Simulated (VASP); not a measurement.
# Sn3Bi (Fm-3m) in VASP: single point with PBEsol

Aim: the single point of Sn3Bi with PBEsol.

All numbers are computed with VASP 6.6.1; they aren't measurements. Logs are shortened: lines on timing, memory, paths and dates and some standing lists are left out, and cuts for length are marked.

**1. The cell of the first run**

The structure is cubic, space group Fm-3m (No. 225). Conventional cell: a = 7.840 Å, b = 7.840 Å, c = 7.840 Å, α = 90.00°, β = 90.00°, γ = 90.00°. Sn (site symmetry m-3m) has 8 Sn at 3.39 Å and 6 Bi at 3.92 Å within 4.5 Å. Within 4.5 Å of Sn (site symmetry -43m) lie 10 Sn at 3.39 to 3.92 Å and 4 Bi at 3.39 Å. Within 4.5 Å of Bi (site symmetry m-3m) lie 14 Sn at 3.39 to 3.92 Å.

**2. Single point, PBEsol (30.11 Å³/atom)**

INCAR reads:

```
PREC     = Accurate       # precision mode
ENCUT    = 520            # plane-wave cutoff, eV
EDIFF    = 1E-6           # SCF threshold, eV
ISMEAR   = 0              # smearing method
SIGMA    = 0.1            # smearing width, eV
LREAL    = False          # projectors in reciprocal space
LASPH    = True           # aspherical terms in the spheres
NELM     = 100            # most SCF steps
ALGO     = Fast           # electronic algorithm
ISIF     = 2              # what is computed and relaxed
LWAVE    = False          # write WAVECAR
LCHARG   = True           # write CHGCAR
GGA      = PS             # functional
LELF     = True           # ELF
LVHAR    = True         
NBANDS   = 36             # bands
```

KPOINTS reads:

```
Automatic mesh
0
Gamma
  10 10 10
```

POSCAR reads:

```
Sn3Bi
1.0
    0.0000000000      3.9198107085      3.9198107085
    3.9198107085      0.0000000000      3.9198107085
    3.9198107085      3.9198107085      0.0000000000
Sn Bi
3 1
Direct
    0.0000000000      0.0000000000      0.0000000000
    0.2500000000      0.2500000000      0.2500000000
    0.7500000000      0.7500000000      0.7500000000
    0.5000000000      0.5000000000      0.5000000000
```

Potentials or basis: VASP PAW PBE potentials, release 64 (Sn_d, Bi_d).

Started as:

```
$ cat potpaw_PBE.64/Sn_d/POTCAR potpaw_PBE.64/Bi_d/POTCAR > POTCAR
$ mpirun -np 1 vasp_std > vasp.out
```

OUTCAR:

```text
PREC = Accurate
   ENCUT = 520
   EDIFF = 1E-6
   ISMEAR = 0
   LREAL = False
   LASPH = True
   NELM = 100
   ISIF = 2
   GGA = PS

 ion  position               nearest neighbor table
   1  0.000  0.000  0.000-   3 3.39   3 3.39   3 3.39   2 3.39   3 3.39   2 3.39   2 3.39   2 3.39

   2  0.250  0.250  0.250-   1 3.39   1 3.39   1 3.39   1 3.39   4 3.39   4 3.39   4 3.39   4 3.39

   3  0.750  0.750  0.750-   4 3.39   4 3.39   4 3.39   1 3.39   4 3.39   1 3.39   1 3.39   1 3.39

   4  0.500  0.500  0.500-   2 3.39   2 3.39   2 3.39   2 3.39   3 3.39   3 3.39   3 3.39   3 3.39

  LATTYP: Found a face centered cubic cell.
 ALAT       =     7.8396214170

  Lattice vectors:

 A1 = (   0.0000000000,   3.9198107085,   3.9198107085)
 A2 = (   3.9198107085,   0.0000000000,   3.9198107085)
 A3 = (   3.9198107085,   3.9198107085,   0.0000000000)

Analysis of symmetry for initial positions (statically):
=====================================================================
 Subroutine PRICEL returns:
 Original cell was already a primitive cell.

 Routine SETGRP: Setting up the symmetry group for a
 face centered cubic supercell.

 Subroutine GETGRP returns: Found 48 space group operations
 (whereof 48 operations were pure point group operations)
 out of a pool of 48 trial point group operations.

The static configuration has the point symmetry O_h .

Analysis of symmetry for dynamics (positions and initial velocities):
=====================================================================
 Subroutine PRICEL returns:
 Original cell was already a primitive cell.

 Routine SETGRP: Setting up the symmetry group for a
 face centered cubic supercell.

 Subroutine GETGRP returns: Found 48 space group operations
 (whereof 48 operations were pure point group operations)
 out of a pool of 48 trial point group operations.

The dynamic configuration has the point symmetry O_h .

 Subroutine INISYM returns: Found 48 space group operations
 (whereof 48 operations are pure point group operations),
 and found     1 'primitive' translations

----------------------------------------------------------------------------------------

                                     Primitive cell

  volume of cell :     120.4551

  direct lattice vectors                    reciprocal lattice vectors
     0.000000000  3.919810709  3.919810709    -0.127557180  0.127557180  0.127557180
     3.919810709  0.000000000  3.919810709     0.127557180 -0.127557180  0.127557180
     3.919810709  3.919810709  0.000000000     0.127557180  0.127557180 -0.127557180

  length of vectors
     5.543449466  5.543449466  5.543449466     0.220935517  0.220935517  0.220935517

  position of ions in fractional coordinates (direct lattice)
     0.000000000  0.000000000  0.000000000
     0.250000000  0.250000000  0.250000000
     0.750000000  0.750000000  0.750000000
     0.500000000  0.500000000  0.500000000

  ion indices of the primitive-cell ions
   primitive index   ion index
                 1           1
                 2           2
                 3           3
                 4           4

----------------------------------------------------------------------------------------

 KPOINTS: Automatic mesh

Automatic generation of k-mesh.
 Grid dimensions read from file:
 generate k-points for:   10   10   10

 Generating k-lattice:

  Cartesian coordinates                     Fractional coordinates (reciprocal lattice)
    -0.012755718  0.012755718  0.012755718     0.100000000  0.000000000  0.000000000
     0.012755718 -0.012755718  0.012755718     0.000000000  0.100000000  0.000000000
     0.012755718  0.012755718 -0.012755718     0.000000000  0.000000000  0.100000000

  Length of vectors
     0.022093552  0.022093552  0.022093552

  Shift w.r.t. Gamma in fractional coordinates (k-lattice)
     0.000000000  0.000000000  0.000000000

 Subroutine IBZKPT returns following result:
 ===========================================

 Found     47 irreducible k-points:

 Following reciprocal coordinates:
            Coordinates               Weight
  0.000000  0.000000  0.000000      1.000000
  0.100000  0.000000  0.000000      8.000000
  0.200000  0.000000  0.000000      8.000000
  0.300000  0.000000  0.000000      8.000000
  0.400000  0.000000  0.000000      8.000000
  0.500000  0.000000  0.000000      4.000000
[... 16 lines left out ...]
  0.300000  0.300000  0.000000      6.000000
  0.400000  0.300000  0.000000     24.000000
 [... further k-points ...]
   k-points           NKPTS =     47   k-points in BZ     NKDIM =     47   number of bands    NBANDS=     36
   number of dos      NEDOS =    301   number of ions     NIONS =      4
   total plane-waves  NPLWV =  74088
   dimension x,y,z NGX =    42 NGY =   42 NGZ =   42
   dimension x,y,z NGXF=    84 NGYF=   84 NGZF=   84
   ions per type =               3   1
   NGX,Y,Z   is equivalent  to a cutoff of  12.60, 12.60, 12.60 a.u.
   NGXF,Y,Z  is equivalent  to a cutoff of  25.19, 25.19, 25.19 a.u.
 SYSTEM =  unknown system
   PREC   = accura    normal or accurate (medium, high low for compatibility)
   ISTART =      0    job   : 0-new  1-cont  2-samecut
   ICHARG =      2    charge: 1-file 2-atom 10-const
   ISPIN  =      1    spin polarized calculation?
   LNONCOLLINEAR =      F non collinear calculations
   LSORBIT =      F    spin-orbit coupling
   LASPH  =      T    aspherical Exc in radial PAW
   ENCUT  =  520.0 eV  38.22 Ry    6.18 a.u.  10.31 10.31 10.31*2*pi/ulx,y,z
   NELM   =    100;   NELMIN=  2; NELMDL= -5     # of ELM steps
   EDIFF  = 0.1E-05   stopping-criterion for ELM
   LREAL  =      F    real-space projection
   EDIFFG = 0.1E-04   stopping-criterion for IOM
   NSW    =      0    number of steps for IOM
   IBRION =     -1    ionic relax: 0-MD 1-quasi-New 2-CG
   NFREE  =      0    steps in history (QN), initial steepest desc. (CG)
   ISIF   =      2    stress and relaxation
   ISYM   =      2    0-nonsym 1-usesym 2-fastsym
   POTIM  = 0.5000    time-step for ionic-motion
   TEBEG  =    0.0;   TEEND  =   0.0 temperature during run
   PSTRESS=    0.0 pullay stress
   NELECT =      57.0000    total number of electrons
   NUPDOWN=      -1.0000    fix difference up-down
   EMIN   =  10.00;   EMAX   =-10.00  energy-range for DOS
   EFERMI =   0.00;   METHOD = LEGACY
   ISMEAR =     0;   SIGMA  =   0.10  broadening in eV -4-tet -1-fermi 0-gaus
   EFERMI_NEDOS =   21; number of points for ismear=-14 and -15
   IALGO  =     68    algorithm
   IMIX   =      4    mixing-type and parameters
     AMIX     =   0.40;   BMIX     =  1.00
     AMIX_MAG =   1.60;   BMIX_MAG =  1.00
  volume/ion in A,a.u.               =      30.11       203.22
  Fermi-wavevector in a.u.,A,eV,Ry     =   1.275728  2.410776 22.143229  1.627481
  Thomas-Fermi vector in A             =   2.408424
   LORBIT       =      0    0 simple, 1 ext, 2 COOP (PROOUT), +10 PAW based schemes
   GGA     = PS    functional components
   LHFCALC =     F    Hartree Fock is set to
   AEXX    =    0.0000 exact exchange contribution
   IVDW    =     0    specifies the selected vdW correction
   LEPSILON=     F    determine dielectric tensor
   LRPA    =     F    only Hartree local field effects (RPA)
 non-spin polarized calculation
 RMM-DIIS sequential band-by-band and
 Gauss-broadening in eV      SIGMA  =   0.10
  energy-cutoff  :      520.00
  volume of cell :      120.46
 maximum number of plane-waves:      3287
 NGX is ok and might be reduce to    42
   NGX = 21   NGY = 21   NGZ = 21

 number of electron      57.0000032 magnetization

 Free energy of the ion-electron system (eV)
  ---------------------------------------------------
  ext. energy  EPLUGINS =         0.00000000
  ---------------------------------------------------
  free energy    TOTEN  =       -16.73264648 eV

  energy without entropy =      -16.72557552  energy(sigma->0) =      -16.72911100

 E-fermi :   7.0946     XC(G=0): -10.1752

 val. band max:        7.0868140434   @ k =  -0.4000   0.2000   0.0000
 cond. band min:       7.1280916303   @ k =   0.5000   0.0000   0.0000
 fundamental gap:      0.0412775869
 Fermi energy:         7.0945679686

 k-point     1 :       0.0000    0.0000    0.0000
  band No.  band energies     occupation
      1     -15.7045      2.00000
      2     -15.7045      2.00000
      3     -15.7045      2.00000
      4     -15.6942      2.00000
      5     -15.6942      2.00000
      6     -14.3077      2.00000
[... 28 lines left out ...]
     35      10.8734      0.00000
     36      13.7458      0.00000

 k-point     2 :       0.1000    0.0000    0.0000
  band No.  band energies     occupation
      1     -15.7045      2.00000
      2     -15.7045      2.00000
      3     -15.7045      2.00000
      4     -15.6940      2.00000
      5     -15.6940      2.00000
      6     -14.3062      2.00000
[... 28 lines left out ...]
     35      11.1627      0.00000
     36      13.0879      0.00000

 k-point     3 :       0.2000    0.0000    0.0000
  band No.  band energies     occupation
      1     -15.7046      2.00000
      2     -15.7046      2.00000
      3     -15.7043      2.00000
      4     -15.6937      2.00000
      5     -15.6937      2.00000
      6     -14.3090      2.00000
[... 28 lines left out ...]
     35      11.9294      0.00000
     36      11.9294      0.00000
[... 742 lines left out ...]
 k-point    23 :       0.3000    0.3000    0.0000
  band No.  band energies     occupation
      1     -15.7047      2.00000
      2     -15.7047      2.00000
      3     -15.7042      2.00000
      4     -15.6935      2.00000
      5     -15.6929      2.00000
      6     -14.3191      2.00000
[... 28 lines left out ...]
     35      11.3243      0.00000
     36      11.3471      0.00000

 k-point    24 :       0.4000    0.3000    0.0000
  band No.  band energies     occupation
      1     -15.7048      2.00000
      2     -15.7047      2.00000
      3     -15.7041      2.00000
      4     -15.6933      2.00000
      5     -15.6926      2.00000
      6     -14.3197      2.00000
[... 28 lines left out ...]
     35      10.6468      0.00000
     36      11.3395      0.00000

 [... further k-points ...]

------------------------ aborting loop because EDIFF is reached ----------------------------------------

  FORCE on cell =-STRESS in cart. coord.  units (eV):
  Direction    XX          YY          ZZ          XY          YZ          ZX
  --------------------------------------------------------------------------------------
  -------------------------------------------------------------------------------------
  Total       -3.2797023     -3.2797023     -3.2797023      0.0000000      0.0000000      0.0000000
  in kB      -43.6234210    -43.6234210    -43.6234210      0.0000000      0.0000000      0.0000000
  external PRESSURE =     -43.6234210 kB  Pullay stress =       0.0000000 kB

 VOLUME and BASIS-vectors are now :
 -----------------------------------------------------------------------------
  energy-cutoff  :      520.00
  volume of cell :      120.46
      direct lattice vectors                 reciprocal lattice vectors
     0.000000000  3.919810709  3.919810709    -0.127557180  0.127557180  0.127557180
     3.919810709  0.000000000  3.919810709     0.127557180 -0.127557180  0.127557180
     3.919810709  3.919810709  0.000000000     0.127557180  0.127557180 -0.127557180

 POSITION                                       TOTAL-FORCE (eV/Angst)
 -----------------------------------------------------------------------------------
      0.00000      0.00000      0.00000         0.000000      0.000000     -0.000000
      1.95991      1.95991      1.95991        -0.000000     -0.000000      0.000000
      5.87972      5.87972      5.87972         0.000000     -0.000000     -0.000000
      3.91981      3.91981      3.91981         0.000000      0.000000     -0.000000
 -----------------------------------------------------------------------------------
    total drift:                               -0.000000     -0.000000      0.000000

  FREE ENERGIE OF THE ION-ELECTRON SYSTEM (eV)
  ---------------------------------------------------
  free  energy   TOTEN  =       -16.7326464783 eV

  energy  without entropy=      -16.7255755179  energy(sigma->0) =      -16.72911100
```

Wall time 7.4 min (1 thread of Intel Xeon 8259CL, shared host); peak memory 0.36 GiB.

What came out:

| Quantity | Value |
| --- | --- |
| Free energy | -16.7326 eV |
| Pressure | -4.4 GPa |
| Band gap on the k mesh | zero (an odd number of electrons rules out a gap without spin polarisation) |

Caveat: the cell stands under tension; the PAW data sets were made with another functional, which shifts forces and pressure a little; spin-orbit coupling is left out, which moves the levels of the heavy elements.

The gap in the log of VASP goes by the Fermi energy; the results here count the filled bands.